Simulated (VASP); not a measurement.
# LiGa (Fd-3m) in VASP: single point with r2SCAN

Aim: the single point of LiGa with r2SCAN.

All numbers are computed with VASP 6.6.1; they aren't measurements. Logs are shortened: lines on timing, memory, paths and dates and some standing lists are left out, and cuts for length are marked.

### 1 The cell of the first run

Symmetry: Fd-3m, No. 227, cubic system. The conventional cell has a = 6.154 Å, b = 6.154 Å, c = 6.154 Å, α = 90.00°, β = 90.00°, γ = 90.00°. Li (site symmetry -43m) has 4 Li at 2.66 Å and 10 Ga at 2.66 to 3.08 Å within 3.5 Å. Within 3.5 Å of Ga (site symmetry -43m) lie 10 Li at 2.66 to 3.08 Å and 4 Ga at 2.66 Å.

### 2 Single point, r2SCAN

POSCAR

```
LiGa
1.0
    0.0000000000      3.0769747220      3.0769747220
    3.0769747220      0.0000000000      3.0769747220
    3.0769747220      3.0769747220      0.0000000000
Li Ga
2 2
Direct
    0.5000000000      0.5000000000      0.5000000000
    0.7500000000      0.7500000000      0.7500000000
    0.0000000000      0.0000000000      0.0000000000
    0.2500000000      0.2500000000      0.2500000000
```

INCAR.step1

```
SYSTEM = LiGa
PREC = Accurate
ENCUT = 830
ISMEAR = 0
SIGMA = 0.05
LREAL = .False.
LASPH = .True.
NELM = 120
NBANDS = 24
GGA = PE
ALGO = Normal
EDIFF = 1E-5
LWAVE = .True.
LCHARG = .False.
GGA_COMPAT = .False.
```

INCAR.step2

```
SYSTEM = LiGa
PREC = Accurate
ENCUT = 830
EDIFF = 1E-6
ISMEAR = 0
SIGMA = 0.05
LREAL = .False.
LASPH = .True.
NELM = 120
ALGO = Normal
ISIF = 2
LWAVE = .False.
LCHARG = .False.
METAGGA = R2SCAN
LMIXTAU = .True.
NBANDS = 24
ISTART = 1
GGA_COMPAT = .False.
```

KPOINTS

```
Automatic mesh
0
Gamma
  5 5 5
  0 0 0
```

Potentials or basis: VASP PAW PBE potentials, release 64 (Li_sv, Ga_d).

On the command line:

```
$ cat potpaw_PBE.64/Li_sv/POTCAR potpaw_PBE.64/Ga_d/POTCAR > POTCAR
$ cp INCAR.step1 INCAR
$ mpirun -np 1 vasp_std > vasp.out
$ cp INCAR.step2 INCAR
$ mpirun -np 1 vasp_std > vasp.out
```

OUTCAR:

```text
SYSTEM = LiGa
   PREC = Accurate
   ENCUT = 830
   EDIFF = 1E-6
   ISMEAR = 0
   LREAL = .False.
   LASPH = .True.
   NELM = 120
   ISIF = 2
   METAGGA = R2SCAN
   ISTART = 1

 ion  position               nearest neighbor table
   1  0.500  0.500  0.500-   4 2.66   4 2.66   4 2.66   4 2.66
   2  0.750  0.750  0.750-   3 2.66   3 2.66   3 2.66   3 2.66
   3  0.000  0.000  0.000-   2 2.66   4 2.66   2 2.66   2 2.66   2 2.66   4 2.66   4 2.66   4 2.66

   4  0.250  0.250  0.250-   1 2.66   3 2.66   3 2.66   3 2.66   3 2.66   1 2.66   1 2.66   1 2.66

  LATTYP: Found a face centered cubic cell.
 ALAT       =     6.1539494440

  Lattice vectors:

 A1 = (   0.0000000000,   3.0769747220,   3.0769747220)
 A2 = (   3.0769747220,   0.0000000000,   3.0769747220)
 A3 = (   3.0769747220,   3.0769747220,   0.0000000000)

Analysis of symmetry for initial positions (statically):
=====================================================================
 Subroutine PRICEL returns:
 Original cell was already a primitive cell.

 Routine SETGRP: Setting up the symmetry group for a
 face centered cubic supercell.

 Subroutine GETGRP returns: Found 48 space group operations
 (whereof 24 operations were pure point group operations)
 out of a pool of 48 trial point group operations.

The static configuration has the point symmetry T_d .
 The point group associated with its full space group is O_h .

Analysis of symmetry for dynamics (positions and initial velocities):
=====================================================================
 Subroutine PRICEL returns:
 Original cell was already a primitive cell.

 Routine SETGRP: Setting up the symmetry group for a
 face centered cubic supercell.

 Subroutine GETGRP returns: Found 48 space group operations
 (whereof 24 operations were pure point group operations)
 out of a pool of 48 trial point group operations.

The dynamic configuration has the point symmetry T_d .
 The point group associated with its full space group is O_h .

 Subroutine INISYM returns: Found 48 space group operations
 (whereof 24 operations are pure point group operations),
 and found     1 'primitive' translations

----------------------------------------------------------------------------------------

                                     Primitive cell

  volume of cell :      58.2642

  direct lattice vectors                    reciprocal lattice vectors
     0.000000000  3.076974722  3.076974722    -0.162497273  0.162497273  0.162497273
     3.076974722  0.000000000  3.076974722     0.162497273 -0.162497273  0.162497273
     3.076974722  3.076974722  0.000000000     0.162497273  0.162497273 -0.162497273

  length of vectors
     4.351499383  4.351499383  4.351499383     0.281453532  0.281453532  0.281453532

  position of ions in fractional coordinates (direct lattice)
     0.500000000  0.500000000  0.500000000
     0.750000000  0.750000000  0.750000000
     0.000000000  0.000000000  0.000000000
     0.250000000  0.250000000  0.250000000

  ion indices of the primitive-cell ions
   primitive index   ion index
                 1           1
                 2           2
                 3           3
                 4           4

----------------------------------------------------------------------------------------

 KPOINTS: Automatic mesh

Automatic generation of k-mesh.
 Grid dimensions read from file:
 generate k-points for:    5    5    5

 Generating k-lattice:

  Cartesian coordinates                     Fractional coordinates (reciprocal lattice)
    -0.032499455  0.032499455  0.032499455     0.200000000  0.000000000  0.000000000
     0.032499455 -0.032499455  0.032499455     0.000000000  0.200000000  0.000000000
     0.032499455  0.032499455 -0.032499455     0.000000000  0.000000000  0.200000000

  Length of vectors
     0.056290706  0.056290706  0.056290706

  Shift w.r.t. Gamma in fractional coordinates (k-lattice)
     0.000000000  0.000000000  0.000000000

 Subroutine IBZKPT returns following result:
 ===========================================

 Found     10 irreducible k-points:

 Following reciprocal coordinates:
            Coordinates               Weight
  0.000000  0.000000  0.000000      1.000000
  0.200000  0.000000  0.000000      8.000000
  0.400000  0.000000  0.000000      8.000000
  0.200000  0.200000  0.000000      6.000000
  0.400000  0.200000  0.000000     24.000000
 -0.400000  0.200000  0.000000     24.000000
 -0.200000  0.200000  0.000000     12.000000
  0.400000  0.400000  0.000000      6.000000
 -0.400000  0.400000  0.000000     12.000000
 -0.400000  0.400000  0.200000     24.000000
   k-points           NKPTS =     10   k-points in BZ     NKDIM =     10   number of bands    NBANDS=     24
   number of dos      NEDOS =    301   number of ions     NIONS =      4
   total plane-waves  NPLWV =  74088
   dimension x,y,z NGX =    42 NGY =   42 NGZ =   42
   dimension x,y,z NGXF=    84 NGYF=   84 NGZF=   84
   ions per type =               2   2
   NGX,Y,Z   is equivalent  to a cutoff of  16.05, 16.05, 16.05 a.u.
   NGXF,Y,Z  is equivalent  to a cutoff of  32.09, 32.09, 32.09 a.u.
 SYSTEM =  LiGa
   PREC   = accura    normal or accurate (medium, high low for compatibility)
   ISTART =      1    job   : 0-new  1-cont  2-samecut
   ICHARG =      0    charge: 1-file 2-atom 10-const
   ISPIN  =      1    spin polarized calculation?
   LNONCOLLINEAR =      F non collinear calculations
   LSORBIT =      F    spin-orbit coupling
   LASPH  =      T    aspherical Exc in radial PAW
   ENCUT  =  830.0 eV  61.00 Ry    7.81 a.u.  10.22 10.22 10.22*2*pi/ulx,y,z
   NELM   =    120;   NELMIN=  2; NELMDL=  0     # of ELM steps
   EDIFF  = 0.1E-05   stopping-criterion for ELM
   LREAL  =      F    real-space projection
   EDIFFG = 0.1E-04   stopping-criterion for IOM
   NSW    =      0    number of steps for IOM
   IBRION =     -1    ionic relax: 0-MD 1-quasi-New 2-CG
   NFREE  =      0    steps in history (QN), initial steepest desc. (CG)
   ISIF   =      2    stress and relaxation
   ISYM   =      2    0-nonsym 1-usesym 2-fastsym
   POTIM  = 0.5000    time-step for ionic-motion
   TEBEG  =    0.0;   TEEND  =   0.0 temperature during run
   PSTRESS=    0.0 pullay stress
   NELECT =      32.0000    total number of electrons
   NUPDOWN=      -1.0000    fix difference up-down
   EMIN   =  10.00;   EMAX   =-10.00  energy-range for DOS
   EFERMI =   0.00;   METHOD = LEGACY
   ISMEAR =     0;   SIGMA  =   0.05  broadening in eV -4-tet -1-fermi 0-gaus
   EFERMI_NEDOS =   21; number of points for ismear=-14 and -15
   IALGO  =     38    algorithm
   IMIX   =      4    mixing-type and parameters
     AMIX     =   0.40;   BMIX     =  1.00
     AMIX_MAG =   1.60;   BMIX_MAG =  1.00
  volume/ion in A,a.u.               =      14.57        98.30
  Fermi-wavevector in a.u.,A,eV,Ry     =   1.340677  2.533513 24.455321  1.797415
  Thomas-Fermi vector in A             =   2.468971
   LORBIT       =      0    0 simple, 1 ext, 2 COOP (PROOUT), +10 PAW based schemes
   METAGGA = R2SCAN    functional components
   LHFCALC =     F    Hartree Fock is set to
   AEXX    =    0.0000 exact exchange contribution
   IVDW    =     0    specifies the selected vdW correction
   LEPSILON=     F    determine dielectric tensor
   LRPA    =     F    only Hartree local field effects (RPA)
 non-spin polarized calculation
 Gauss-broadening in eV      SIGMA  =   0.05
  energy-cutoff  :      830.00
  volume of cell :       58.26
 maximum number of plane-waves:      3187
 NGX is ok and might be reduce to    42
   NGX = 21   NGY = 21   NGZ = 21

 number of electron      32.0000004 magnetization

 Free energy of the ion-electron system (eV)
  ---------------------------------------------------
  ext. energy  EPLUGINS =         0.00000000
  ---------------------------------------------------
  free energy    TOTEN  =       -29.08622300 eV

  energy without entropy =      -29.08411254  energy(sigma->0) =      -29.08516777

 E-fermi :   5.8332     XC(G=0): -11.0520

 val. band max:        5.0128911401   @ k =   0.2000   0.0000   0.0000
 cond. band min:       5.8431422721   @ k =   0.4000   0.4000   0.0000
 fundamental gap:      0.8302511321
 Fermi energy:         5.8332194683

 k-point     1 :       0.0000    0.0000    0.0000
  band No.  band energies     occupation
      1     -43.6575      2.00000
      2     -43.6066      2.00000
      3     -10.5348      2.00000
      4     -10.5348      2.00000
      5     -10.5348      2.00000
      6     -10.5138      2.00000
[... 16 lines left out ...]
     23      10.4796      0.00000
     24      12.0405      0.00000

 k-point     2 :       0.2000    0.0000    0.0000
  band No.  band energies     occupation
      1     -43.6539      2.00000
      2     -43.6101      2.00000
      3     -10.5566      2.00000
      4     -10.5566      2.00000
      5     -10.5292      2.00000
      6     -10.4814      2.00000
[... 16 lines left out ...]
     23      11.0032      0.00000
     24      13.4565      0.00000

 k-point     3 :       0.4000    0.0000    0.0000
  band No.  band energies     occupation
      1     -43.6463      2.00000
      2     -43.6175      2.00000
      3     -10.5602      2.00000
      4     -10.5602      2.00000
      5     -10.5225      2.00000
      6     -10.4696      2.00000
[... 16 lines left out ...]
     23      13.6184      0.00000
     24      16.4405      0.00000

 k-point     4 :       0.2000    0.2000    0.0000
  band No.  band energies     occupation
      1     -43.6526      2.00000
      2     -43.6114      2.00000
      3     -10.5645      2.00000
      4     -10.5460      2.00000
      5     -10.5460      2.00000
      6     -10.4836      2.00000
[... 16 lines left out ...]
     23      11.8688      0.00000
     24      13.3331      0.00000

 k-point     5 :       0.4000    0.2000    0.0000
  band No.  band energies     occupation
      1     -43.6455      2.00000
      2     -43.6182      2.00000
      3     -10.5809      2.00000
      4     -10.5574      2.00000
      5     -10.5258      2.00000
      6     -10.4532      2.00000
[... 16 lines left out ...]
     23      13.8316      0.00000
     24      16.2020      0.00000

 k-point     6 :      -0.4000    0.2000    0.0000
  band No.  band energies     occupation
      1     -43.6416      2.00000
      2     -43.6220      2.00000
      3     -10.5851      2.00000
      4     -10.5712      2.00000
      5     -10.4986      2.00000
      6     -10.4406      2.00000
[... 16 lines left out ...]
     23      13.4347      0.00000
     24      17.1574      0.00000

 k-point     7 :      -0.2000    0.2000    0.0000
  band No.  band energies     occupation
      1     -43.6485      2.00000
      2     -43.6153      2.00000
      3     -10.5766      2.00000
      4     -10.5650      2.00000
      5     -10.5082      2.00000
      6     -10.4765      2.00000
[... 16 lines left out ...]
     23      14.1215      0.00000
     24      15.5145      0.00000

 k-point     8 :       0.4000    0.4000    0.0000
  band No.  band energies     occupation
      1     -43.6397      2.00000
      2     -43.6239      2.00000
      3     -10.5624      2.00000
      4     -10.5624      2.00000
      5     -10.5414      2.00000
      6     -10.4601      2.00000
[... 16 lines left out ...]
     23      15.8419      0.00000
     24      15.8419      0.00000

 k-point     9 :      -0.4000    0.4000    0.0000
  band No.  band energies     occupation
      1     -43.6342      2.00000
      2     -43.6293      2.00000
      3     -10.5894      2.00000
      4     -10.5687      2.00000
      5     -10.5020      2.00000
      6     -10.4462      2.00000
[... 16 lines left out ...]
     23      15.2766      0.00000
     24      17.0605      0.00000

 k-point    10 :      -0.4000    0.4000    0.2000
  band No.  band energies     occupation
      1     -43.6381      2.00000
      2     -43.6254      2.00000
      3     -10.5865      2.00000
      4     -10.5844      2.00000
      5     -10.4815      2.00000
      6     -10.4180      2.00000
[... 16 lines left out ...]
     23      14.4916      0.00000
     24      16.4468      0.00000

------------------------ aborting loop because EDIFF is reached ----------------------------------------

  FORCE on cell =-STRESS in cart. coord.  units (eV):
  Direction    XX          YY          ZZ          XY          YZ          ZX
  --------------------------------------------------------------------------------------
  -------------------------------------------------------------------------------------
  Total       -0.0240110     -0.0240110     -0.0240110     -0.0000000     -0.0000000     -0.0000000
  in kB       -0.6602668     -0.6602668     -0.6602668     -0.0000000     -0.0000000     -0.0000000
  external PRESSURE =      -0.6602668 kB  Pullay stress =       0.0000000 kB

 VOLUME and BASIS-vectors are now :
 -----------------------------------------------------------------------------
  energy-cutoff  :      830.00
  volume of cell :       58.26
      direct lattice vectors                 reciprocal lattice vectors
     0.000000000  3.076974722  3.076974722    -0.162497273  0.162497273  0.162497273
     3.076974722  0.000000000  3.076974722     0.162497273 -0.162497273  0.162497273
     3.076974722  3.076974722  0.000000000     0.162497273  0.162497273 -0.162497273

 POSITION                                       TOTAL-FORCE (eV/Angst)
 -----------------------------------------------------------------------------------
      3.07697      3.07697      3.07697        -0.000000     -0.000000     -0.000000
      4.61546      4.61546      4.61546         0.000000      0.000000      0.000000
      0.00000      0.00000      0.00000         0.000000      0.000000     -0.000000
      1.53849      1.53849      1.53849        -0.000000     -0.000000      0.000000
 -----------------------------------------------------------------------------------
    total drift:                               -0.000000     -0.000000      0.000000

  FREE ENERGIE OF THE ION-ELECTRON SYSTEM (eV)
  ---------------------------------------------------
  free  energy   TOTEN  =       -29.0862229983 eV

  energy  without entropy=      -29.0841125430  energy(sigma->0) =      -29.08516777
```

Run time: 3.1 min. Hardware: 1 thread of Intel Xeon 8481C, shared host; peak memory 0.29 GiB.

What came out:

```
Free energy            : -29.0862 eV
Pressure               : -0.1 GPa
Band gap on the k mesh : zero (bands 16 and 17 overlap by 0.21 eV)
```

Caveat: the PAW data sets were made with another functional, which shifts forces and pressure a little.

The gap in the log of VASP goes by the Fermi energy; the results here count the filled bands.